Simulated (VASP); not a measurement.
# ZnPt (P4/mmm) in VASP: single point with PBEsol

Aim: the single point of ZnPt with PBEsol.

Program: VASP 6.6.1. These are calculated values, not measurements. Logs are shortened: lines on timing, memory, paths and dates and some standing lists are left out, and cuts for length are marked.

## (1) The cell of the first run

The structure is tetragonal, space group P4/mmm (No. 123). Conventional cell: a = 2.835 Å, b = 2.835 Å, c = 3.471 Å, α = 90.00°, β = 90.00°, γ = 90.00°. Within 3.5 Å of Zn (site symmetry 4/mmm) lie 8 Pt at 2.65 Å and 6 Zn at 2.84 to 3.47 Å. Within 3.5 Å of Pt (site symmetry 4/mmm) lie 8 Zn at 2.65 Å and 6 Pt at 2.84 to 3.47 Å.

## (2) Single point, PBEsol

File INCAR:

```
PREC     = Accurate       # precision mode
ENCUT    = 520            # plane-wave cutoff, eV
EDIFF    = 1E-6           # SCF threshold, eV
ISMEAR   = -1             # smearing method
SIGMA    = 0.05           # smearing width, eV
LREAL    = False          # projectors in reciprocal space
LASPH    = True           # aspherical terms in the spheres
NELM     = 60             # most SCF steps
ALGO     = Normal         # electronic algorithm
ISIF     = 2              # what is computed and relaxed
LWAVE    = False          # write WAVECAR
LCHARG   = True           # write CHGCAR
GGA      = PS             # functional
LELF     = True           # ELF
LVHAR    = True         
NBANDS   = 18             # bands
```

File KPOINTS:

```
Automatic mesh
0
Gamma
  12 12 10
```

File POSCAR:

```
ZnPt
1.0
    2.8354383877      0.0000000000      0.0000000000
    0.0000000000      2.8354383877      0.0000000000
    0.0000000000      0.0000000000      3.4714030046
Zn Pt
1 1
Direct
    0.5000000000      0.5000000000      0.5000000000
    0.0000000000      0.0000000000      0.0000000000
```

Potentials or basis: VASP PAW PBE potentials, release 64 (Zn, Pt).

The run is started by

```
> cat potpaw_PBE.64/Zn/POTCAR potpaw_PBE.64/Pt/POTCAR > POTCAR
> mpirun -np 1 vasp_std > vasp.out
```

OUTCAR:

```text
PREC = Accurate
   ENCUT = 520
   EDIFF = 1E-6
   ISMEAR = -1
   LREAL = False
   LASPH = True
   NELM = 60
   ISIF = 2
   GGA = PS

 ion  position               nearest neighbor table
   1  0.500  0.500  0.500-   2 2.65   2 2.65   2 2.65   2 2.65   2 2.65   2 2.65   2 2.65   2 2.65

   2  0.000  0.000  0.000-   1 2.65   1 2.65   1 2.65   1 2.65   1 2.65   1 2.65   1 2.65   1 2.65

  LATTYP: Found a simple tetragonal cell.
 ALAT       =     2.8354383877
 C/A-ratio  =     1.2242914604

  Lattice vectors:

 A1 = (   2.8354383877,   0.0000000000,   0.0000000000)
 A2 = (   0.0000000000,   2.8354383877,   0.0000000000)
 A3 = (   0.0000000000,   0.0000000000,   3.4714030046)

Analysis of symmetry for initial positions (statically):
=====================================================================
 Subroutine PRICEL returns:
 Original cell was already a primitive cell.

 Routine SETGRP: Setting up the symmetry group for a
 simple tetragonal supercell.

 Subroutine GETGRP returns: Found 16 space group operations
 (whereof 16 operations were pure point group operations)
 out of a pool of 16 trial point group operations.

The static configuration has the point symmetry D_4h.

Analysis of symmetry for dynamics (positions and initial velocities):
=====================================================================
 Subroutine PRICEL returns:
 Original cell was already a primitive cell.

 Routine SETGRP: Setting up the symmetry group for a
 simple tetragonal supercell.

 Subroutine GETGRP returns: Found 16 space group operations
 (whereof 16 operations were pure point group operations)
 out of a pool of 16 trial point group operations.

The dynamic configuration has the point symmetry D_4h.

 Subroutine INISYM returns: Found 16 space group operations
 (whereof 16 operations are pure point group operations),
 and found     1 'primitive' translations

----------------------------------------------------------------------------------------

                                     Primitive cell

  volume of cell :      27.9091

  direct lattice vectors                    reciprocal lattice vectors
     2.835438388  0.000000000  0.000000000     0.352679150  0.000000000  0.000000000
     0.000000000  2.835438388  0.000000000     0.000000000  0.352679150  0.000000000
[... 79 lines left out ...]
   ISPIN  =      1    spin polarized calculation?
   LNONCOLLINEAR =      F non collinear calculations
   LSORBIT =      F    spin-orbit coupling
   LASPH  =      T    aspherical Exc in radial PAW
   ENCUT  =  520.0 eV  38.22 Ry    6.18 a.u.   5.27  5.27  6.45*2*pi/ulx,y,z
   NELM   =     60;   NELMIN=  2; NELMDL= -5     # of ELM steps
   EDIFF  = 0.1E-05   stopping-criterion for ELM
   LREAL  =      F    real-space projection
   EDIFFG = 0.1E-04   stopping-criterion for IOM
   NSW    =      0    number of steps for IOM
   IBRION =     -1    ionic relax: 0-MD 1-quasi-New 2-CG
   NFREE  =      0    steps in history (QN), initial steepest desc. (CG)
   ISIF   =      2    stress and relaxation
   ISYM   =      2    0-nonsym 1-usesym 2-fastsym
   POTIM  = 0.5000    time-step for ionic-motion
   TEBEG  =    0.0;   TEEND  =   0.0 temperature during run
   PSTRESS=    0.0 pullay stress
   NELECT =      22.0000    total number of electrons
   NUPDOWN=      -1.0000    fix difference up-down
   EMIN   =  10.00;   EMAX   =-10.00  energy-range for DOS
   EFERMI =   0.00;   METHOD = LEGACY
   ISMEAR =    -1;   SIGMA  =   0.05  broadening in eV -4-tet -1-fermi 0-gaus
   EFERMI_NEDOS =   21; number of points for ismear=-14 and -15
   IALGO  =     38    algorithm
   IMIX   =      4    mixing-type and parameters
     AMIX     =   0.40;   BMIX     =  1.00
     AMIX_MAG =   1.60;   BMIX_MAG =  1.00
  volume/ion in A,a.u.               =      13.95        94.17
  Fermi-wavevector in a.u.,A,eV,Ry     =   1.512286  2.857806 31.116642  2.287009
  Thomas-Fermi vector in A             =   2.622230
   LORBIT       =      0    0 simple, 1 ext, 2 COOP (PROOUT), +10 PAW based schemes
   GGA     = PS    functional components
   LHFCALC =     F    Hartree Fock is set to
   AEXX    =    0.0000 exact exchange contribution
   IVDW    =     0    specifies the selected vdW correction
   LEPSILON=     F    determine dielectric tensor
   LRPA    =     F    only Hartree local field effects (RPA)
 non-spin polarized calculation
  energy-cutoff  :      520.00
  volume of cell :       27.91
 maximum number of plane-waves:       773
 NGX is ok and might be reduce to    24
   NGX = 11   NGY = 11   NGZ = 13

 number of electron      22.0000019 magnetization

 Free energy of the ion-electron system (eV)
  ---------------------------------------------------
  ext. energy  EPLUGINS =         0.00000000
  ---------------------------------------------------
  free energy    TOTEN  =        -9.67718274 eV

  energy without entropy =       -9.67404929  energy(sigma->0) =       -9.67561601

 E-fermi :   7.6367     XC(G=0): -13.1514

 val. band max:        7.5741661817   @ k =   0.4167   0.1667   0.5000
 cond. band min:       7.6772050604   @ k =   0.2500   0.2500   0.5000
 fundamental gap:      0.1030388787
 Fermi energy:         7.6367253786

 k-point     1 :       0.0000    0.0000    0.0000
  band No.  band energies     occupation
      1      -3.0755      2.00000
      2      -0.2356      2.00000
      3      -0.1652      2.00000
      4       0.6538      2.00000
      5       0.6538      2.00000
      6       0.9051      2.00000
[... 481 lines left out ...]
      5       0.9414      2.00000
      6       2.3135      2.00000
[... 10 lines left out ...]
     17      21.1409      0.00000
     18      21.3352      0.00000

 [... further k-points ...]

------------------------ aborting loop because EDIFF is reached ----------------------------------------

  FORCE on cell =-STRESS in cart. coord.  units (eV):
  Direction    XX          YY          ZZ          XY          YZ          ZX
  --------------------------------------------------------------------------------------
  -------------------------------------------------------------------------------------
  Total        0.0741318      0.0741318      0.1045169      0.0000000      0.0000000      0.0000000
  in kB        4.2556894      4.2556894      6.0000051      0.0000000      0.0000000      0.0000000
  external PRESSURE =       4.8371279 kB  Pullay stress =       0.0000000 kB

 VOLUME and BASIS-vectors are now :
 -----------------------------------------------------------------------------
  energy-cutoff  :      520.00
  volume of cell :       27.91
      direct lattice vectors                 reciprocal lattice vectors
     2.835438388  0.000000000  0.000000000     0.352679150  0.000000000  0.000000000
     0.000000000  2.835438388  0.000000000     0.000000000  0.352679150  0.000000000
     0.000000000  0.000000000  3.471403005     0.000000000  0.000000000  0.288067965

 POSITION                                       TOTAL-FORCE (eV/Angst)
 -----------------------------------------------------------------------------------
      1.41772      1.41772      1.73570         0.000000      0.000000      0.000000
      0.00000      0.00000      0.00000         0.000000      0.000000      0.000000
 -----------------------------------------------------------------------------------
    total drift:                                0.000000      0.000000     -0.000000

  FREE ENERGIE OF THE ION-ELECTRON SYSTEM (eV)
  ---------------------------------------------------
  free  energy   TOTEN  =        -9.6771827380 eV

  energy  without entropy=       -9.6740492893  energy(sigma->0) =       -9.67561601
```

stdout:

```text
POSCAR found type information on POSCAR ZnPt
 POSCAR found :  2 types and       2 ions
 scaLAPACK will be used
 -----------------------------------------------------------------------------
|                                                                             |
|                                                                             |
|     You enforced a specific xc type in the INCAR file but a different       |
|     I HOPE YOU KNOW WHAT YOU ARE DOING!                                     |
|                                                                             |
 -----------------------------------------------------------------------------

 LDA part: xc-table for (Slater+PW92), standard interpolation
 POSCAR, INCAR and KPOINTS ok, starting setup
 FFT: planning ... GRIDC
 FFT: planning ... GRID_SOFT
 FFT: planning ... GRID
 WAVECAR not read
 entering main loop
```

Run time: 66 s. Hardware: 1 thread of Intel Xeon 8259CL, shared host; peak memory 0.22 GiB.

What came out:

```yaml
Free_energy: -9.6772 eV
Pressure: 0.5 GPa
Band_gap_on_the_k_mesh: zero (bands 11 and 12 overlap by 4.69 eV)
```

Stress tensor (GPa, compression positive):
```
0.43 0.00 0.00
0.00 0.43 0.00
0.00 0.00 0.60
```

Caveat: the PAW data sets were made with another functional, which shifts forces and pressure a little; spin-orbit coupling is left out, which moves the levels of the heavy elements.
